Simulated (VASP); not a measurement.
# Lattice of Sb2Pd across functionals and dispersion corrections, part 3 of 3

How close do the usual functionals, with and without dispersion, come to the cell of Sb2Pd? The start is a cell from a database of measured crystal structures.

VASP 6.6.1, plane waves and PAW; the level of theory is named at each step.

Still holding for the runs below: The k-mesh is coarse for a metal.

So far. Step 3 (Relaxation with PBEsol): It ends at 22.51 Å³/atom, +0.3 % from the start, with -0.02 GPa left. The conventional cell has a = 6.464 Å. Step 4 (Relaxation with r2SCAN): It ends at 23.13 Å³/atom, +3.0 % from the start, with 0.02 GPa left. The conventional cell has a = 6.523 Å.

### 5. Relaxation with r2SCAN + rVV10

This step: r2SCAN with rVV10; plane waves and PAW (Sb, Pd) (VASP 6.6.1).

LUSE_VDW switches on a nonlocal correlation term for dispersion.

INCAR

```
SYSTEM = Sb2Pd
PREC = Accurate
ENCUT = 520
EDIFF = 1E-06
NELM = 100
ISMEAR = -1
SIGMA = 0.05
LREAL = .FALSE.
ALGO = Normal
METAGGA = R2SCAN
LUSE_VDW = .TRUE.
IVDW_NL = 2
BPARAM = 11.95
CPARAM = 0.0093
LASPH = .TRUE.
NBANDS = 52
LORBIT = 11
LWAVE = .FALSE.
LCHARG = .FALSE.
KPAR = 8
IBRION = 2
NSW = 60
ISIF = 3
EDIFFG = -0.01
```

POSCAR

```
Sb2Pd
1.0
    6.4584000000      0.0000000000      0.0000000000
    0.0000000000      6.4584000000      0.0000000000
    0.0000000000      0.0000000000      6.4584000000
Sb Pd
8 4
Direct
    0.3710000000      0.3710000000      0.3710000000
    0.1290000000      0.6290000000      0.8710000000
    0.8710000000      0.1290000000      0.6290000000
    0.6290000000      0.8710000000      0.1290000000
    0.6290000000      0.6290000000      0.6290000000
    0.8710000000      0.3710000000      0.1290000000
    0.1290000000      0.8710000000      0.3710000000
    0.3710000000      0.1290000000      0.8710000000
    0.0000000000      0.0000000000      0.0000000000
    0.5000000000      0.0000000000      0.5000000000
    0.5000000000      0.5000000000      0.0000000000
    0.0000000000      0.5000000000      0.5000000000
```

KPOINTS

```
Automatic mesh
0
Gamma
4 4 4
0 0 0
```

Potentials, in the order of the species: Sb and Pd (PBE family, release 64).

On the command line:

```
mpirun -np 8 vasp_std
```

The log of the run:

```text
[banner, memory and clock lines left out]
running    8 mpi-ranks, on    1 nodes
[...]
[... a notice as in an earlier step ...]

|                                                                             |
|               ----> ADVICE to this user running VASP <----                  |
|                                                                             |
|     You have switched on vdW-DFT.                                           |
|     This routine was written and supplied by Jiri Klimes. We recommend      |
|     that you carefully read and cite the following publications:            |
|       J. Klimes, D.R. Bowler, A. Michelides                                 |
|          J. Phys.: Cond Matt. 22 022201 (2010)                              |
|       J. Klimes, D.R. Bowler, A. Michelides                                 |
|          Phys. Rev. B. 83, 195131 (2011)                                    |
|     and references therein.                                                 |
[...]
Total rVV10 correction in eV:      2.2160383   130.4583715
Total rVV10 correction in eV:      2.2160383   130.4583715
Total rVV10 correction in eV:      2.2160383   130.4583715
Total rVV10 correction in eV:      2.2160383   130.4583715
Total rVV10 correction in eV:      2.2160383   130.4583715
Total rVV10 correction in eV:      2.2160383   130.4583715
Total rVV10 correction in eV:      2.2160383   130.4583715
Total rVV10 correction in eV:      2.2160475   130.4583715
Total rVV10 correction in eV:      2.2160475   130.4583715
Total rVV10 correction in eV:      2.2160475   130.4583715
Total rVV10 correction in eV:      2.2160475   130.4583715
Total rVV10 correction in eV:      2.2160475   130.4583715
Total rVV10 correction in eV:      2.2160475   130.4583715
Total rVV10 correction in eV:      2.2160475   130.4583715
Total rVV10 correction in eV:      2.2160475   130.4583715
   1 F= -.29944594E+03 E0= -.29943404E+03  d E =-.299446E+03
[... from here on, the cycles between the ionic steps are left out ...]
   2 F= -.29947097E+03 E0= -.29945917E+03  d E =-.250344E-01
   3 F= -.29949659E+03 E0= -.29948479E+03  d E =-.506556E-01
   4 F= -.29951524E+03 E0= -.29950243E+03  d E =-.186529E-01
   5 F= -.29951805E+03 E0= -.29950471E+03  d E =-.214608E-01
[...]
reached required accuracy - stopping structural energy minimisation
```

It took 9.6 min on 8 MPI ranks of AMD EPYC 9R45, shared host; peak memory 6.7 GiB; 72 min of CPU time.

Parts of OUTCAR (step 5):

```text
  Total        0.0254456      0.0254456      0.0254456      0.0000000      0.0000000     -0.0000000
  in kB        0.1483223      0.1483223      0.1483223      0.0000000      0.0000000     -0.0000000
  external PRESSURE =       0.1483223 kB  Pullay stress =       0.0000000 kB

 POSITION                                       TOTAL-FORCE (eV/Angst)
 -----------------------------------------------------------------------------------
      2.42912      2.42912      2.42912         0.001360      0.001360      0.001360
      0.82182      4.07276      5.68006        -0.001360     -0.001360      0.001360
      5.68006      0.82182      4.07276         0.001360     -0.001360     -0.001360
      4.07276      5.68006      0.82182        -0.001360      0.001360     -0.001360
      4.07276      4.07276      4.07276        -0.001360     -0.001360     -0.001360
      5.68006      2.42912      0.82182         0.001360      0.001360     -0.001360
      0.82182      5.68006      2.42912        -0.001360      0.001360      0.001360
      2.42912      0.82182      5.68006         0.001360     -0.001360      0.001360
      0.00000      0.00000      0.00000        -0.000000      0.000000      0.000000
      3.25094     -0.00000      3.25094        -0.000000      0.000000      0.000000
      3.25094      3.25094      0.00000        -0.000000      0.000000      0.000000
      0.00000      3.25094      3.25094        -0.000000      0.000000      0.000000
 -----------------------------------------------------------------------------------
    total drift:                               -0.000000      0.000000     -0.000000

  FREE ENERGIE OF THE ION-ELECTRON SYSTEM (eV)
  ---------------------------------------------------
  free  energy   TOTEN  =      -299.5180526259 eV

  energy  without entropy=     -299.4913580588  energy(sigma->0) =     -299.50470534

[... 2 parts as in an earlier step ...]

[... 2 further parts left out ...]
[key lines of the parts left out:]
E-fermi :   8.5120
```

Relaxation path:

```csv
step,energy less that of the first step (eV),largest force (eV/Å),pressure (GPa),volume (Å³)
1,0.0000,0.3258,2.00,269.39
2,-0.0250,0.1869,-2.03,280.49
3,-0.0507,0.2426,-0.43,275.77
4,-0.0693,0.0911,-0.15,275.18
5,-0.0721,0.0024,0.01,274.86
```

```csv
"conventional cell, symmetrised",before,after,change
a (Å),6.458,6.502,+0.7 %
b (Å),6.458,6.502,+0.7 %
c (Å),6.458,6.502,+0.7 %
volume (Å³/atom),22.45,22.91,+2.0 %
```

The atoms that moved most (Å, as changes of fractional coordinates times the final cell):

```csv
atom,dx,dy,dz,length
Sb1,0.017,0.017,0.017,0.029
Sb6,0.017,0.017,-0.017,0.029
Sb8,0.017,-0.017,0.017,0.029
Sb7,-0.017,0.017,0.017,0.029
Sb4,-0.017,0.017,-0.017,0.029
Sb3,0.017,-0.017,-0.017,0.029
Sb2,-0.017,-0.017,0.017,0.029
Sb5,-0.017,-0.017,-0.017,0.029
```

Final coordinates:

```xyz
12
Lattice="6.5019 0.0000 0.0000 0.0000 6.5019 0.0000 0.0000 0.0000 6.5019" Properties=species:S:1:pos:R:3 pbc="T T T"
Sb    2.4291    2.4291    2.4291
Sb    0.8218    4.0728    5.6801
Sb    5.6801    0.8218    4.0728
Sb    4.0728    5.6801    0.8218
Sb    4.0728    4.0728    4.0728
Sb    5.6801    2.4291    0.8218
Sb    0.8218    5.6801    2.4291
Sb    2.4291    0.8218    5.6801
Pd    0.0000    0.0000    0.0000
Pd    3.2509    0.0000    3.2509
Pd    3.2509    3.2509    0.0000
Pd    0.0000    3.2509    3.2509
```

It ends at 22.91 Å³/atom, +2.0 % from the start, with 0.01 GPa left. The conventional cell has a = 6.502 Å. Against plain r2SCAN, the dispersion term moves a by -0.3 %.

### 6. Relaxation with r2SCAN + D4

This step: r2SCAN with D4; plane waves and PAW (Sb, Pd) (VASP 6.6.1).

A dispersion term adds the long-range attraction that semilocal functionals lack. D4 lets the coefficients depend on atomic charges too.

INCAR: that of step 5 with these lines changed.

```diff
@@ -10,6 +10,7 @@
 METAGGA = R2SCAN
-LUSE_VDW = .TRUE.
-IVDW_NL = 2
-BPARAM = 11.95
-CPARAM = 0.0093
+IVDW = 13
+VDW_S6 = 1
+VDW_S8 = 0.6018749
+VDW_A1 = 0.51559235
+VDW_A2 = 5.77342911
 LASPH = .TRUE.
```

POSCAR is that of step 5.

KPOINTS is that of step 5.

On the command line:

```
mpirun -np 8 vasp_std
```

The log of the run:

```text
[... set-up lines as in an earlier step ...]
 entering main loop
       N       E                     dE             d eps       ncg     rms          rms(c)
[... 14 cycles as in an earlier step ...]
   1 F= -.30389534E+03 E0= -.30388350E+03  d E =-.303895E+03
[...]
2 F= -.30392581E+03 E0= -.30391386E+03  d E =-.304724E-01
[...]
3 F= -.30394166E+03 E0= -.30392979E+03  d E =-.463247E-01
[...]
4 F= -.30396182E+03 E0= -.30394883E+03  d E =-.201608E-01
[...]
5 F= -.30396386E+03 E0= -.30395044E+03  d E =-.222031E-01
[...]
reached required accuracy - stopping structural energy minimisation
```

It took 4 min on 8 MPI ranks; peak memory 3.6 GiB; 30 min of CPU time.

OUTCAR, selected parts (step 6):

```text
  Edisp (eV):   -2.19425

  Total       0.01289     0.01289     0.01289    -0.00000     0.00000    -0.00000
  in kB       0.07531     0.07531     0.07531    -0.00000     0.00000    -0.00000
  external pressure =        0.08 kB  Pullay stress =        0.00 kB

 POSITION                                       TOTAL-FORCE (eV/Angst)
 -----------------------------------------------------------------------------------
      2.42814      2.42814      2.42814         0.001718      0.001718      0.001718
      0.82066      4.06946      5.67694        -0.001718     -0.001718      0.001718
      5.67694      0.82066      4.06946         0.001718     -0.001718     -0.001718
      4.06946      5.67694      0.82066        -0.001718      0.001718     -0.001718
      4.06946      4.06946      4.06946        -0.001718     -0.001718     -0.001718
      5.67694      2.42814      0.82066         0.001718      0.001718     -0.001718
      0.82066      5.67694      2.42814        -0.001718      0.001718      0.001718
      2.42814      0.82066      5.67694         0.001718     -0.001718      0.001718
     -0.00000      0.00000     -0.00000        -0.000000      0.000000     -0.000000
      3.24880     -0.00000      3.24880        -0.000000      0.000000     -0.000000
      3.24880      3.24880     -0.00000        -0.000000      0.000000     -0.000000
      0.00000      3.24880      3.24880        -0.000000      0.000000     -0.000000
 -----------------------------------------------------------------------------------
    total drift:                               -0.000000      0.000000      0.000000

  FREE ENERGIE OF THE ION-ELECTRON SYSTEM (eV)
  ---------------------------------------------------
  free  energy   TOTEN  =      -303.9638637867 eV

  energy  without entropy=     -303.9370105121  energy(sigma->0) =     -303.95043715

[... 2 parts as in an earlier step ...]

[... 2 further parts left out ...]
[key lines of the parts left out:]
E-fermi :   8.5562
```

It ends at 22.86 Å³/atom, +1.8 % from the start, with 0.01 GPa left. The conventional cell has a = 6.498 Å. Against plain r2SCAN, the dispersion term moves a by -0.4 %.

### 7. Relaxation with SCAN

This step: SCAN; plane waves and PAW (Sb, Pd) (VASP 6.6.1).

SCAN adds the kinetic-energy density; it is numerically more delicate than r2SCAN.

INCAR: that of step 6 with these lines changed.

```diff
@@ -9,8 +9,3 @@
 ALGO = Normal
-METAGGA = R2SCAN
-IVDW = 13
-VDW_S6 = 1
-VDW_S8 = 0.6018749
-VDW_A1 = 0.51559235
-VDW_A2 = 5.77342911
+METAGGA = SCAN
 LASPH = .TRUE.
```

POSCAR is that of step 6.

KPOINTS is that of step 6.

On the command line:

```
mpirun -np 8 vasp_std
```

The log of the run:

```text
[... set-up lines as in an earlier step ...]
 entering main loop
       N       E                     dE             d eps       ncg     rms          rms(c)
DAV:   1     0.123343517172E+03    0.12334E+03   -0.32170E+04  1144   0.136E+03
DAV:   2    -0.419598540968E+03   -0.54294E+03   -0.51685E+03  1292   0.265E+02
DAV:   3    -0.452445252214E+03   -0.32847E+02   -0.31701E+02  1344   0.683E+01
DAV:   4    -0.453161947399E+03   -0.71670E+00   -0.71039E+00  1296   0.106E+01
[...]
DAV:  15    -0.434328806410E+03   -0.65709E-05   -0.94987E-06  1152   0.217E-02    0.463E-03
DAV:  16    -0.434328804067E+03    0.23429E-05   -0.10687E-06   572   0.807E-03    0.203E-03
DAV:  17    -0.434328804833E+03   -0.76596E-06   -0.11073E-07   572   0.216E-03
   1 F= -.43432880E+03 E0= -.43431752E+03  d E =-.434329E+03
[...]
2 F= -.43434491E+03 E0= -.43433337E+03  d E =-.161094E-01
[...]
3 F= -.43434855E+03 E0= -.43433709E+03  d E =-.197501E-01
[...]
4 F= -.43435856E+03 E0= -.43434623E+03  d E =-.100097E-01
[...]
5 F= -.43435913E+03 E0= -.43434654E+03  d E =-.105771E-01
[...]
reached required accuracy - stopping structural energy minimisation
```

The job ended after 4.5 min (8 MPI ranks; peak memory 3.6 GiB).

From OUTCAR (step 7):

```text
  Total        0.0076181      0.0076181      0.0076181     -0.0000000     -0.0000000     -0.0000000
  in kB        0.0448382      0.0448382      0.0448382     -0.0000000     -0.0000000     -0.0000000
  external PRESSURE =       0.0448382 kB  Pullay stress =       0.0000000 kB

 POSITION                                       TOTAL-FORCE (eV/Angst)
 -----------------------------------------------------------------------------------
      2.41710      2.41710      2.41710         0.000328      0.000328      0.000328
      0.82336      4.06383      5.65756        -0.000328     -0.000328      0.000328
      5.65756      0.82336      4.06383         0.000328     -0.000328     -0.000328
      4.06383      5.65756      0.82336        -0.000328      0.000328     -0.000328
      4.06383      4.06383      4.06383        -0.000328     -0.000328     -0.000328
      5.65756      2.41710      0.82336         0.000328      0.000328     -0.000328
      0.82336      5.65756      2.41710        -0.000328      0.000328      0.000328
      2.41710      0.82336      5.65756         0.000328     -0.000328      0.000328
      0.00000      0.00000      0.00000         0.000000      0.000000     -0.000000
      3.24046     -0.00000      3.24046         0.000000      0.000000     -0.000000
      3.24046      3.24046     -0.00000         0.000000      0.000000     -0.000000
     -0.00000      3.24046      3.24046         0.000000      0.000000     -0.000000
 -----------------------------------------------------------------------------------
    total drift:                                0.000000      0.000000     -0.000000

  FREE ENERGIE OF THE ION-ELECTRON SYSTEM (eV)
  ---------------------------------------------------
  free  energy   TOTEN  =      -434.3591320526 eV

  energy  without entropy=     -434.3339518158  energy(sigma->0) =     -434.34654193

[... 2 parts as in an earlier step ...]

[... 2 further parts left out ...]
[key lines of the parts left out:]
E-fermi :   8.5463
```

It ends at 22.68 Å³/atom, +1.0 % from the start, with 0.00 GPa left. The conventional cell has a = 6.481 Å.

### 8. Relaxation with optB88-vdW

This step: optB88-vdW; plane waves and PAW (Sb, Pd) (VASP 6.6.1).

optB88-vdW pairs nonlocal correlation with a B88-type exchange refitted to the binding of molecular dimers.

INCAR: that of step 7 with these lines changed.

```diff
@@ -9,3 +9,7 @@
 ALGO = Normal
-METAGGA = SCAN
+GGA = BO
+AGGAC = 0
+LUSE_VDW = .TRUE.
+PARAM1 = 0.1833333333
+PARAM2 = 0.22
 LASPH = .TRUE.
```

POSCAR is that of step 7.

KPOINTS is that of step 7.

On the command line:

```
mpirun -np 8 vasp_std
```

The log of the run:

```text
[banner, memory and clock lines left out]
running    8 mpi-ranks, on    1 nodes
[...]
[... a notice as in an earlier step ...]

 [... a notice as in an earlier step ...]

 [... a notice as in an earlier step ...]

 LDA part: xc-table for (Slater+PW92), standard interpolation
 POSCAR, INCAR and KPOINTS ok, starting setup
[...]
entering main loop
       N       E                     dE             d eps       ncg     rms          rms(c)
DAV:   1     0.522820442803E+03    0.52282E+03   -0.31116E+04  1144   0.131E+03
DAV:   2     0.752692821294E+00   -0.52207E+03   -0.49736E+03  1300   0.255E+02
DAV:   3    -0.300312971389E+02   -0.30784E+02   -0.29719E+02  1320   0.648E+01
DAV:   4    -0.306748144734E+02   -0.64352E+00   -0.63795E+00  1280   0.978E+00
[...]
DAV:  12    -0.297009403175E+02    0.25183E-04   -0.12489E-04  1196   0.811E-02    0.164E-02
DAV:  13    -0.297009377664E+02    0.25511E-05   -0.10653E-05  1152   0.216E-02    0.187E-03
DAV:  14    -0.297009378772E+02   -0.11080E-06   -0.34364E-07   572   0.271E-03
   1 F= -.29700938E+02 E0= -.29691303E+02  d E =-.297009E+02
[... from here on, the cycles between the ionic steps are left out ...]
   2 F= -.29736069E+02 E0= -.29727423E+02  d E =-.351309E-01
   3 F= -.29956418E+02 E0= -.29947492E+02  d E =-.255480E+00
   4 F= -.29956395E+02 E0= -.29947459E+02  d E =-.255457E+00
   5 F= -.29964972E+02 E0= -.29955699E+02  d E =-.857720E-02
   6 F= -.29969195E+02 E0= -.29959396E+02  d E =-.127999E-01
   7 F= -.29969192E+02 E0= -.29959372E+02  d E =-.127970E-01
   8 F= -.29969157E+02 E0= -.29959360E+02  d E =0.353219E-04
   9 F= -.29969270E+02 E0= -.29959461E+02  d E =-.777331E-04
[...]
reached required accuracy - stopping structural energy minimisation
```

The job ended after 10 min (8 MPI ranks; peak memory 7.7 GiB).

Parts of OUTCAR (step 8):

```text
  Total        0.0062406      0.0062406      0.0062406      0.0000000     -0.0000000     -0.0000000
  in kB        0.0351014      0.0351014      0.0351014      0.0000000     -0.0000000     -0.0000000
  external PRESSURE =       0.0351014 kB  Pullay stress =       0.0000000 kB

 POSITION                                       TOTAL-FORCE (eV/Angst)
 -----------------------------------------------------------------------------------
      2.45424      2.45424      2.45424        -0.001624     -0.001624     -0.001624
      0.83560      4.12544      5.74408         0.001624      0.001624     -0.001624
      5.74408      0.83560      4.12544        -0.001624      0.001624      0.001624
      4.12544      5.74408      0.83560         0.001624     -0.001624      0.001624
      4.12544      4.12544      4.12544         0.001624      0.001624      0.001624
      5.74408      2.45424      0.83560        -0.001624     -0.001624      0.001624
      0.83560      5.74408      2.45424         0.001624     -0.001624     -0.001624
      2.45424      0.83560      5.74408        -0.001624      0.001624     -0.001624
      0.00000      0.00000      0.00000        -0.000000     -0.000000      0.000000
      3.28984     -0.00000      3.28984        -0.000000      0.000000      0.000000
      3.28984      3.28984     -0.00000         0.000000      0.000000      0.000000
      0.00000      3.28984      3.28984        -0.000000     -0.000000      0.000000
 -----------------------------------------------------------------------------------
    total drift:                               -0.000000      0.000000     -0.000000

  FREE ENERGIE OF THE ION-ELECTRON SYSTEM (eV)
  ---------------------------------------------------
  free  energy   TOTEN  =       -29.9692699102 eV

  energy  without entropy=      -29.9496516718  energy(sigma->0) =      -29.95946079

[... 2 parts as in an earlier step ...]

[... 2 further parts left out ...]
[key lines of the parts left out:]
E-fermi :   7.9853
```

It ends at 23.74 Å³/atom, +5.7 % from the start, with 0.00 GPa left. The conventional cell has a = 6.580 Å.

### 9. The cells as a table

This step: relaxed cells at several levels; plane waves and PAW (VASP 6.6.1).

This step runs nothing: it gathers the runs above.

Lengths are those of the conventional cell; cost is the wall time of each run, as given at its step, times its ranks, without the set-up around it. Results by level, by row:

```csv
level,volume (Å³/atom),change from the start (%),a (Å),cost (core minutes)
LDA,22.12,-1.5,6.426,8
PBEsol,22.51,0.3,6.464,9.87
r2SCAN,23.13,3,6.523,35.7
r2SCAN + rVV10,22.91,2,6.502,77.1
r2SCAN + D4,22.86,1.8,6.498,31.7
SCAN,22.68,1,6.481,36.3
optB88-vdW,23.74,5.7,6.58,81.9
```

### 10. Summary of results

- volume, LDA: 22.12 Å³/atom
- volume, PBEsol: 22.51 Å³/atom
- volume, r2SCAN: 23.13 Å³/atom
- volume, r2SCAN + rVV10: 22.91 Å³/atom
- volume, r2SCAN + D4: 22.86 Å³/atom
- volume, SCAN: 22.68 Å³/atom
- volume, optB88-vdW: 23.74 Å³/atom

What this shows: For Sb2Pd the levels give volumes between 22.12 Å³/atom (LDA) and 23.74 Å³/atom (optB88-vdW), a spread of 7.3 %, while the cost of the finished runs spans a factor of 10. Within 1 % of experiment on every length: LDA, PBEsol, r2SCAN, r2SCAN + rVV10, r2SCAN + D4 and SCAN. The nearest, PBEsol, is among the cheap ones. Thermal and zero-point expansion, often some tenths of a per cent in length, bear on this order: with the measured lengths lowered by an assumed 0.4 % the nearest becomes LDA. The costs hold the number of ionic steps as well as the price of the functional. Adding rVV10 to r2SCAN changes the volume by -1.0 % (a by -0.3 %). Adding D4 to r2SCAN changes the volume by -1.2 % (a by -0.4 %). Within 0.02 Å all end in space group Pa-3; the runs can't lower the symmetry of the start. The k-sampling is coarse for a metal, so the Fermi level, pressures and the shape of the cell carry errors. Each is a single relaxation on the plane waves of the start cell, so larger changes of volume carry a basis-set error that was not tested here.

Calculation against experiment:

```
              quantity  measured             LDA          PBEsol          r2SCAN  r2SCAN + rVV10     r2SCAN + D4            SCAN      optB88-vdW
lattice constant a (Å)     6.464  6.426 (-0.6 %)  6.464 (-0.0 %)  6.523 (+0.9 %)  6.502 (+0.6 %)  6.498 (+0.5 %)  6.481 (+0.3 %)  6.580 (+1.8 %)
```

Measured values from arxiv:1904.08014 (2019).

**Verdict.** For the lattice constant a, of the levels listed nearest comes PBEsol (-0.0 %, good agreement) and farthest optB88-vdW (+1.8 %, a clear miss). The grades are ours: good and fair within 0.7 and 1.5 % for the lattice constant a. Zero-point motion and thermal expansion (measured at up to 300 K) are not in the computed lattice constants.

[Lines on the potential files, build, host, timing and source positions are cut from VASP's logs without a mark.]

[Logs are printed without paths, hosts, clocks, repeated set-up lines and the standing remarks that a program may print on its own settings, such as how far it seeks lower states.]

[Hosts, paths, dates, database ids (printed as entryN), source tags and the programs' standing remarks are cut or masked in the printed files.]

[A measured line is paired with the nearest computed mode of its activity, which favours agreement.]

[In band tables of VASP the shares of atoms and orbitals are scaled to a sum of 1 inside the atoms' spheres.]
